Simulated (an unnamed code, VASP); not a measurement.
# Cross-check of MgTe2Pb between VASP and the unnamed code, part 2 of 2

One calculation is typed for both programs; each brings its own data sets and cutoff. How far apart do they land? The cell is invented: As first built, before any earlier steps moved the atoms: it takes the MgCdTe2 structure with some of its atoms replaced by other elements, volume scaled by an estimate. It may not be a known or stable phase. The cell comes out of the VASP series on this material, whose earlier steps may have relaxed, scaled or displaced it; both programs get it as it stands.

VASP 6.6.1 and the unnamed code.

So far: Starting point; the unnamed code: band structure, HSE06.

## Step 3: VASP: band structure, HSE06

Level of this step: HSE06; plane waves and PAW (Pb_d, Te, Mg); invented cell (VASP).

The same cell, functional, mesh and smearing now go to VASP, with its own data sets and cutoff.

Lines of VASP's logs that name or quote its potential files are left out.

Contents of INCAR:

```
SYSTEM = MgTe2Pb
PREC = Accurate
ENCUT = 400
EDIFF = 1E-06
NELM = 100
ISMEAR = 0
SIGMA = 0.02
LREAL = .FALSE.
ALGO = Normal
LHFCALC = .TRUE.
AEXX = 0.25
GGA = PE
HFSCREEN = 0.2
LASPH = .TRUE.
NBANDS = 20
PRECFOCK = Fast
LORBIT = 11
LWAVE = .FALSE.
LCHARG = .FALSE.
KPAR = 2
```

Contents of POSCAR:

```
MgTe2Pb
1.0
    4.8556872069      0.0000000000      0.0000000000
    0.0000000000      4.8556872069      0.0000000000
    0.0000000000      0.0000000000      6.9888935447
Pb Te Mg
1 2 1
Direct
    0.0000000000      0.0000000000      0.0000000000
    0.0000000000      0.5000000000      0.2884569215
    0.5000000000      0.0000000000      0.7115430785
    0.5000000000      0.5000000000      0.5000000000
```

Contents of KPOINTS:

```
Automatic mesh
0
Gamma
3 3 2
0 0 0
```

Contents of KPOINTS_OPT:

```
Line mode
6
Line-mode
Reciprocal
  0.00000000   0.00000000   0.00000000 GAMMA
  0.00000000   0.50000000   0.00000000 X

  0.00000000   0.50000000   0.00000000 X
  0.50000000   0.50000000   0.00000000 M

  0.50000000   0.50000000   0.00000000 M
  0.00000000   0.00000000   0.00000000 GAMMA

  0.00000000   0.00000000   0.00000000 GAMMA
  0.00000000   0.00000000   0.50000000 Z

  0.00000000   0.00000000   0.50000000 Z
  0.00000000   0.50000000   0.50000000 R

  0.00000000   0.50000000   0.50000000 R
  0.50000000   0.50000000   0.50000000 A

  0.50000000   0.50000000   0.50000000 A
  0.00000000   0.00000000   0.50000000 Z

  0.00000000   0.50000000   0.00000000 X
  0.00000000   0.50000000   0.50000000 R

  0.50000000   0.50000000   0.00000000 M
  0.50000000   0.50000000   0.50000000 A
```

The projector-augmented-wave data sets are Pb_d, Te and Mg (PBE family, release 64).

The run is started by

```console
> mpirun -np 4 vasp_std
```

Numbers of over 12 decimals in the logs are rounded to 6 here.

The log of the run:

```text
[banner, memory and clock lines left out]
running    4 mpi-ranks, on    1 nodes
 distrk:  each k-point on    2 cores,    2 groups
 distr:  one band on    1 cores,    2 groups

 POSCAR found type information on POSCAR PbTeMg
 POSCAR found :  3 types and       4 ions
 LDA part: xc-table for (Slater+PW92), standard interpolation
 found WAVECAR, reading the header
 POSCAR, INCAR and KPOINTS ok, starting setup
 FFT: planning ... GRIDC
 FFT: planning ... GRID_SOFT
 FFT: planning ... GRID
 reading WAVECAR
 the WAVECAR file was read successfully
 initial charge from wavefunction
 entering main loop
       N       E                     dE             d eps       ncg     rms          rms(c)
DAV:   1    -0.159454207856E+02   -0.15945E+02   -0.21539E+00   240   0.113E+01    0.128E+01
DAV:   2    -0.159582645853E+02   -0.12844E-01   -0.67227E-02   308   0.191E+00    0.849E+00
DAV:   3    -0.159554859314E+02    0.27787E-02   -0.52632E-03   328   0.565E-01    0.523E+00
DAV:   4    -0.159549792227E+02    0.50671E-03   -0.16401E-03   272   0.270E-01    0.315E+00
DAV:   5    -0.159549118833E+02    0.67339E-04   -0.29496E-04   280   0.126E-01    0.191E+00
DAV:   6    -0.159548782773E+02    0.33606E-04   -0.32789E-05   276   0.571E-02    0.114E+00
DAV:   7    -0.159548701088E+02    0.81685E-05   -0.13273E-05   272   0.280E-02    0.679E-01
DAV:   8    -0.159548709090E+02   -0.80023E-06   -0.43158E-06   284   0.129E-02
   1 F= -.15954871E+02 E0= -.15954871E+02  d E =-.701488E-23
 Start KPOINTS_OPT (optional k-point list driver)
k-point batch [1-6\54]
       N       E                     dE             ncg
DAV:   1     0.191566295903E+03   -0.13960E+04      240
DAV:   2    -0.108897973093E+04   -0.12805E+04      244
DAV:   3    -0.123544519158E+04   -0.14647E+03      300
DAV:   4    -0.124400740627E+04   -0.85622E+01      324
DAV:   5    -0.124418731371E+04   -0.17991E+00      320
DAV:   6    -0.124419090243E+04   -0.35887E-02      348
DAV:   7    -0.124419095160E+04   -0.49170E-04      320
DAV:   8    -0.124419095237E+04   -0.76221E-06      240
[...]
k-point batch [49-54\54]
       N       E                     dE             ncg
DAV:   1     0.731935464397E+02   -0.41808E+04      240
DAV:   2    -0.114840585066E+04   -0.12216E+04      268
DAV:   3    -0.127628059882E+04   -0.12787E+03      292
DAV:   4    -0.128198970843E+04   -0.57091E+01      356
DAV:   5    -0.128210814138E+04   -0.11843E+00      328
DAV:   6    -0.128211033232E+04   -0.21909E-02      344
DAV:   7    -0.128211036911E+04   -0.36789E-04      320
DAV:   8    -0.128211036970E+04   -0.59063E-06      228
```

Parts of OUTCAR (step 3):

```text
ion  position               nearest neighbor table
   1  0.000  0.000  0.000-   2 3.16   3 3.16   2 3.16   3 3.16
   2  0.000  0.500  0.288-   4 2.84   4 2.84   1 3.16   1 3.16
   3  0.500  0.000  0.712-   4 2.84   4 2.84   1 3.16   1 3.16
   4  0.500  0.500  0.500-   2 2.84   3 2.84   3 2.84   2 2.84

  LATTYP: Found a simple tetragonal cell.
 ALAT       =     4.8556872069
 C/A-ratio  =     1.4393212015

 Subroutine GETGRP returns: Found  8 space group operations
 (whereof  8 operations were pure point group operations)

The static configuration has the point symmetry D_2d.

 Found      6 irreducible k-points:

   k-points           NKPTS =      6   k-points in BZ     NKDIM =     18   number of bands    NBANDS=     20

   dimension x,y,z NGX =    32 NGY =   32 NGZ =   48
   dimension x,y,z NGXF=    64 NGYF=   64 NGZF=   96

   ENCUT  =  400.0 eV  29.40 Ry    5.42 a.u.   7.92  7.92 11.40*2*pi/ulx,y,z

   NELECT =      28.0000    total number of electrons

 k-points in reciprocal lattice and weights: Automatic mesh
   0.00000000  0.00000000  0.00000000       0.056
   0.33333333  0.00000000  0.00000000       0.222
   0.33333333  0.33333333  0.00000000       0.222
   0.00000000  0.00000000  0.50000000       0.056
   0.33333333  0.00000000  0.50000000       0.222
   0.33333333  0.33333333  0.50000000       0.222

  exchange ACFDT corr.  =         0.00000000  see jH, gK, PRB 81, 115126

 average (electrostatic) potential at core
       1 -88.9793       2 -87.0872       3 -87.0872       4 -35.1316

 E-fermi :   2.3478

 k-point     1 :       0.0000    0.0000    0.0000
  band No.  band energies     occupation
    ...
     10      -0.2220      2.00000
     11       0.4423      2.00000
     12       0.7518      2.00000
     13       1.1279      2.00000
     14       1.1279      2.00000
     15       4.4413      0.00000
     16       4.7821      0.00000
     17       5.2788      0.00000
     18       5.2788      0.00000
     19       6.0809      0.00000
    ...

 k-point     2 :       0.3333    0.0000    0.0000
  band No.  band energies     occupation
    ...
     10      -0.9291      2.00000
     11       0.0205      2.00000
     12       0.1710      2.00000
     13       0.8788      2.00000
     14       2.1231      2.00000
     15       4.8370      0.00000
     16       5.5770      0.00000
     17       5.5839      0.00000
     18       5.9003      0.00000
     19       7.8127      0.00000
    ...

 k-point     3 :       0.3333    0.3333    0.0000
  band No.  band energies     occupation
    ...
     10      -0.6278      2.00000
     11      -0.5035      2.00000
     12       0.0082      2.00000
     13       0.1308      2.00000
     14       1.8173      2.00000
     15       4.2345      0.00000
     16       4.8606      0.00000
     17       6.6299      0.00000
     18       6.9495      0.00000
     19       8.3543      0.00000
    ...

  energy-cutoff  :      400.00
  volume of cell :      164.78
      direct lattice vectors                 reciprocal lattice vectors
     4.855687207  0.000000000  0.000000000     0.205944073  0.000000000  0.000000000
     0.000000000  4.855687207  0.000000000     0.000000000  0.205944073  0.000000000
     0.000000000  0.000000000  6.988893545     0.000000000  0.000000000  0.143084165

 POSITION                                       TOTAL-FORCE (eV/Angst)
 -----------------------------------------------------------------------------------
      0.00000      0.00000      0.00000        -0.000000      0.000000      0.000000
      0.00000      2.42784      2.01599         0.000000      0.000000     -0.066958
      2.42784      0.00000      4.97290         0.000000      0.000000      0.066958
      2.42784      2.42784      3.49445         0.000000      0.000000      0.000000
 -----------------------------------------------------------------------------------
    total drift:                                0.000004      0.000006     -0.000007

  FREE ENERGIE OF THE ION-ELECTRON SYSTEM (eV)
  ---------------------------------------------------
  free  energy   TOTEN  =       -15.9548709090 eV

  energy  without entropy=      -15.9548709090  energy(sigma->0) =      -15.95487091

 total charge
# of ion       s       p       d       tot
------------------------------------------
    1        1.514   0.548   9.823  11.885
    2        1.315   2.220   0.010   3.546
    3        1.315   2.220   0.010   3.546
    4        0.162   0.116   0.022   0.300
--------------------------------------------------
tot          4.307   5.104   9.865  19.277

[... 3 further parts left out ...]
```

## Step 4: Side by side

Known differences besides the PAW data sets themselves: exact exchange at q = 0 is treated differently, which shows on coarse meshes; VASP keeps PBE cores, the unnamed code makes them for the functional; the data sets hold 56 valence electrons in the unnamed code (default PAW (the set named soft_2) files) and 28 in VASP; the cutoff is 420 eV in the unnamed code and 400 eV in VASP; VASP takes a coarser grid for exact exchange (PRECFOCK = Fast). Total energies have different zeros and are not compared.

Both answers:

```csv
quantity,unnamed code,VASP,difference
gap over the path points (eV),1.350,1.346,+0.004
```

Forces (eV/Å; atoms numbered as in POSCAR):

```csv
atom,"unnamed code x, y, z","VASP x, y, z"
Pb1,"0.000, 0.000, 0.000","0.000, 0.000, 0.000"
Te2,"0.000, 0.000, -0.068","0.000, 0.000, -0.067"
Te3,"0.000, 0.000, 0.068","0.000, 0.000, 0.067"
Mg4,"0.000, 0.000, 0.000","0.000, 0.000, 0.000"
```

Levels at points of the path, from each program's valence-band top (eV; 4 filled, then empty):

```csv
k (reciprocal lattice),unnamed code,VASP
0.000 0.000 0.000,-2.15 -1.87 -1.49 -1.49 1.82 2.20 2.65,-2.18 -1.87 -1.49 -1.49 1.82 2.16 2.66
0.000 0.400 0.000,-2.85 -2.30 -1.86 -0.38 2.40 3.03 3.11,-2.85 -2.30 -1.86 -0.39 2.41 3.04 3.11
0.300 0.500 0.000,-2.96 -2.81 -2.57 -0.86 1.79 1.81 3.81,-2.96 -2.81 -2.57 -0.86 1.79 1.80 3.80
0.500 0.500 0.000,-2.90 -2.90 -2.59 -1.39 1.35 1.35 3.29,-2.90 -2.90 -2.59 -1.38 1.35 1.35 3.29
0.300 0.300 0.000,-3.14 -2.50 -2.41 -0.67 1.70 2.53 3.98,-3.14 -2.50 -2.41 -0.67 1.70 2.54 3.97
0.000 0.000 0.100,-2.42 -1.59 -1.54 -1.54 1.80 2.25 2.71,-2.44 -1.60 -1.54 -1.54 1.80 2.22 2.72
0.000 0.000 0.500,-2.35 -2.20 -2.20 -0.60 1.46 2.92 3.20,-2.36 -2.20 -2.20 -0.60 1.43 2.89 3.19
0.000 0.400 0.500,-2.17 -2.12 -2.02 -1.53 1.79 2.75 3.31,-2.17 -2.12 -2.02 -1.54 1.75 2.76 3.31
0.300 0.500 0.500,-3.11 -2.70 -2.38 -0.36 2.48 2.48 4.20,-3.12 -2.70 -2.38 -0.37 2.47 2.49 4.19
0.500 0.500 0.500,-3.11 -3.11 -2.87 0.00 2.80 2.80 3.77,-3.12 -3.12 -2.87 0.00 2.80 2.80 3.78
```

The forces differ by 0.4 meV/Å r.m.s., which is 1.4 % of the r.m.s. force of 0.03 eV/Å (both taken over all components). Among the levels compared (up to four filled and three empty ones at each point), filled levels agree within 23 meV and empty ones within 36 meV.

## Step 5: VASP: band structure, B3LYP

Levels along a path test the potential and the projectors away from the mesh points.

Changes to INCAR since step 3:

```diff
@@ -10,5 +10,7 @@
 LHFCALC = .TRUE.
-AEXX = 0.25
-GGA = PE
-HFSCREEN = 0.2
+AEXX = 0.2
+GGA = B3
+AGGAX = 0.72
+AGGAC = 0.81
+ALDAC = 0.19
 LASPH = .TRUE.
@@ -16,2 +18,3 @@
 PRECFOCK = Fast
+HFRCUT = -1
 LORBIT = 11
```

POSCAR is that of step 3.

KPOINTS is that of step 3.

KPOINTS_OPT is that of step 3.

The run is started by

```console
> mpirun -np 4 vasp_std
```

The log of the run:

```text
[banner, memory and clock lines left out]
running    4 mpi-ranks, on    1 nodes
[...]
|                                                                             |
|               ----> ADVICE to this user running VASP <----                  |
|                                                                             |
|     You enforced a specific xc type in the INCAR file but a different       |
|     [... a line on the potential file left out ...]
|     I HOPE YOU KNOW WHAT YOU ARE DOING!                                     |
|                                                                             |

 LDA part: xc-table for (Slater(with rela. corr.)+VWN3), standard interpolation
 found WAVECAR, reading the header
 POSCAR, INCAR and KPOINTS ok, starting setup
[...]
HFRCUT set to (new)   8.913151
 reading WAVECAR
 the WAVECAR file was read successfully
 initial charge from wavefunction
 entering main loop
       N       E                     dE             d eps       ncg     rms          rms(c)
[...]
DAV:  10    -0.150110241197E+02   -0.73624E-06   -0.45697E-07   156   0.482E-03
   1 F= -.15011024E+02 E0= -.15011024E+02  d E =-.750094E-15
 Start KPOINTS_OPT (optional k-point list driver)
k-point batch [1-6\54]
       N       E                     dE             ncg
DAV:   1     0.188632341887E+03   -0.13989E+04      248
DAV:   2    -0.107358958193E+04   -0.12622E+04      248
DAV:   3    -0.121195292059E+04   -0.13836E+03      308
DAV:   4    -0.121880316190E+04   -0.68502E+01      312
DAV:   5    -0.121895189126E+04   -0.14873E+00      324
DAV:   6    -0.121895687203E+04   -0.49808E-02      364
DAV:   7    -0.121895693535E+04   -0.63324E-04      324
DAV:   8    -0.121895693651E+04   -0.11565E-05      268
DAV:   9    -0.121895693661E+04   -0.10184E-06      192
[...]
k-point batch [49-54\54]
       N       E                     dE             ncg
DAV:   1     0.943413357034E+02   -0.41597E+04      240
DAV:   2    -0.112714202013E+04   -0.12215E+04      264
DAV:   3    -0.125150824694E+04   -0.12437E+03      292
DAV:   4    -0.125679109203E+04   -0.52828E+01      336
DAV:   5    -0.125692975766E+04   -0.13867E+00      328
DAV:   6    -0.125693405430E+04   -0.42966E-02      344
DAV:   7    -0.125693411426E+04   -0.59961E-04      328
DAV:   8    -0.125693411520E+04   -0.94293E-06      248
```

Hardware: 4 MPI ranks of Intel Xeon 6975P-C (Granite Rapids), shared host.

From OUTCAR (step 5):

```text
 POSITION                                       TOTAL-FORCE (eV/Angst)
 -----------------------------------------------------------------------------------
      0.00000      0.00000      0.00000        -0.000000      0.000000      0.000000
      0.00000      2.42784      2.01599         0.000000      0.000000      0.015391
      2.42784      0.00000      4.97290         0.000000      0.000000     -0.015391
      2.42784      2.42784      3.49445         0.000000     -0.000000      0.000000
 -----------------------------------------------------------------------------------
    total drift:                               -0.000002     -0.000002     -0.000000

  FREE ENERGIE OF THE ION-ELECTRON SYSTEM (eV)
  ---------------------------------------------------
  free  energy   TOTEN  =       -15.0110241197 eV

  energy  without entropy=      -15.0110241197  energy(sigma->0) =      -15.01102412

[... 2 parts as in an earlier step ...]

[... 1 further part left out ...]
[key lines of the parts left out:]
E-fermi :   2.3306
```

The k-mesh is coarse for unscreened exact exchange, which converges slowly with it.

## Step 6: unnamed code: band structure, B3LYP

The same cell, functional (in two slightly different forms), mesh and smearing now go to the unnamed code, which takes its cutoff from its data sets.

The cell comes out of the VASP series on this material, whose earlier steps may have relaxed, scaled or displaced it; both programs get it as it stands.

Contents of input.yaml:

```yaml
crystal:
  lattice:
    - [4.8556872069, 0.0, 0.0]
    - [0.0, 4.8556872069, 0.0]
    - [0.0, 0.0, 6.9888935447]
  atoms:
    - { symbol: Pb, position: [0.0, 0.0, 0.0] }
    - { symbol: Te, position: [0.0, 0.5, 0.2884569215] }
    - { symbol: Te, position: [0.5, 0.0, 0.7115430785] }
    - { symbol: Mg, position: [0.5, 0.5, 0.5] }
hamiltonian:
  xc: b3lyp
  pseudopotentials: { kind: paw }
kpoints:
  mp_grid: { grid: [3, 3, 2] }
  band_path:
    path:
      - [0.0, 0.0, 0.0]
      - [0.0, 0.4, 0.0]
      - [0.3, 0.5, 0.0]
      - [0.5, 0.5, 0.0]
      - [0.3, 0.3, 0.0]
      - [0.0, 0.0, 0.1]
      - [0.0, 0.0, 0.5]
      - [0.0, 0.4, 0.5]
      - [0.3, 0.5, 0.5]
      - [0.5, 0.5, 0.5]
      - [0.3, 0.3, 0.5]
      - [0.0, 0.5, 0.1]
      - [0.5, 0.5, 0.0]
      - [0.5, 0.5, 0.5]
    npoints: 1
scf:
  occupations: { method: gaussian, width: 0.02 }
  n_extra_bands: 8
output:
  forces: true
  stress: true
  eigenvalues: true
```

The run is started by

```console
> dft run input.yaml --threads 4 --pin off --max-ram 9216MiB --backend cpu --events-out ev --progress --plain --runs-dir out
```

The log of the run:

```text
[...]
Crystal: 4 atoms, lattice volume = 164.782 Å³
Basis set: ecut = 420 eV, 3251 PW (Γ), exchange–correlation on 72×72×96 points (8 copies of the dense FFT grid, shifted against one another)
Bands: 36, of which v1, the nominal top of the filled ones, is band 28 counted from 1 (27 counted from 0)
Symmetry: 8 space group operations
[...]
k-points: 6 of 18
[...]
P = ⅓ Tr σ = 0.7374 GPa (7.374 kbar)
--- Band table (eV; the first three rows and the last of 6) ---
  k-point 0: bands = [... 24 lower, 2.7055, 3.0550, 3.4250, 3.4250, 7.1413, 7.5116, 7.8991, 7.8991, ... 4 higher]
  k-point 1: bands = [... 24 lower, 2.5649, 2.7231, 2.7231, 4.2720, 6.7390, 8.2021, 8.5352, 8.5352, ... 4 higher]
  k-point 2: bands = [... 24 lower, 2.3184, 2.4705, 3.1756, 4.3718, 7.5182, 8.1760, 8.2905, 8.5471, ... 4 higher]
  k-point 5: bands = [... 24 lower, 1.6728, 2.3345, 2.7246, 4.4650, 7.3998, 8.1949, 9.2267, 9.8924, ... 4 higher]
[key lines of the parts left out:]
Free energy (F): -27841.560835 eV
Fermi energy:    5.602097 eV
```

It took 1.8 min on 4 threads of Arm Neoverse N1, shared host; peak memory 1.4 GiB.

## Step 7: Comparison

What differs besides the data sets and the points named for the pairs above, as far as they apply: VASP's log shows a relativistic correction to its local exchange, the unnamed code's none. Total energies have different zeros and are not compared.

Compared:

```csv
quantity,unnamed code,VASP,difference
gap over the path points (eV),1.827,1.804,+0.023
```

Levels at points of the path, from each program's valence-band top (eV; 4 filled, then empty):

```csv
k (reciprocal lattice),unnamed code,VASP
0.000 0.000 0.000,-2.15 -1.80 -1.43 -1.43 2.29 2.66 3.05,-2.19 -1.81 -1.45 -1.45 2.26 2.62 3.04
0.000 0.400 0.000,-2.79 -2.24 -1.79 -0.38 2.86 3.40 3.53,-2.82 -2.27 -1.82 -0.40 2.84 3.39 3.52
0.300 0.500 0.000,-2.90 -2.74 -2.50 -0.84 2.26 2.27 4.28,-2.93 -2.75 -2.52 -0.85 2.24 2.25 4.25
0.500 0.500 0.000,-2.83 -2.83 -2.53 -1.39 1.83 1.83 3.78,-2.86 -2.86 -2.55 -1.41 1.80 1.80 3.75
0.300 0.300 0.000,-3.06 -2.44 -2.34 -0.63 2.15 2.97 4.36,-3.08 -2.45 -2.35 -0.64 2.12 2.97 4.35
0.000 0.000 0.100,-2.39 -1.54 -1.47 -1.47 2.26 2.72 3.10,-2.42 -1.56 -1.50 -1.50 2.23 2.68 3.10
0.000 0.000 0.500,-2.29 -2.13 -2.13 -0.58 1.89 3.35 3.68,-2.32 -2.15 -2.15 -0.59 1.86 3.32 3.68
0.000 0.400 0.500,-2.10 -2.06 -1.95 -1.50 2.19 3.14 3.73,-2.12 -2.09 -1.98 -1.53 2.15 3.13 3.72
0.300 0.500 0.500,-3.04 -2.62 -2.33 -0.35 2.88 2.90 4.58,-3.06 -2.64 -2.35 -0.36 2.86 2.89 4.58
0.500 0.500 0.500,-3.04 -3.04 -2.81 0.00 3.20 3.20 4.22,-3.07 -3.07 -2.85 0.00 3.19 3.19 4.21
```

Among the levels compared (up to four filled and three empty ones at each point), filled levels agree within 42 meV and empty ones within 39 meV.

## Step 8: Results

```json
{"difference in gap over the path points (band structure, HSE06)": "0.0038 eV", "difference in gap over the path points (band structure, B3LYP)": "0.023 eV"}
```

**Reading.** The difference in gap over the path points is 0.023 eV (band structure, B3LYP), within the 0.08 eV picked in this series as the mark of a large difference. Differences of this kind measure data sets and numerical settings, not the functional's error against experiment.

[Lines on the potential files, build, host, timing and source positions are cut from VASP's logs without a mark.]

[Logs are printed without paths, hosts, clocks, repeated set-up lines and the standing remarks that a program may print on its own settings, such as how far it seeks lower states.]

[Hosts, paths, dates, database ids (printed as entryN), source tags and the programs' standing remarks are cut or masked in the printed files.]
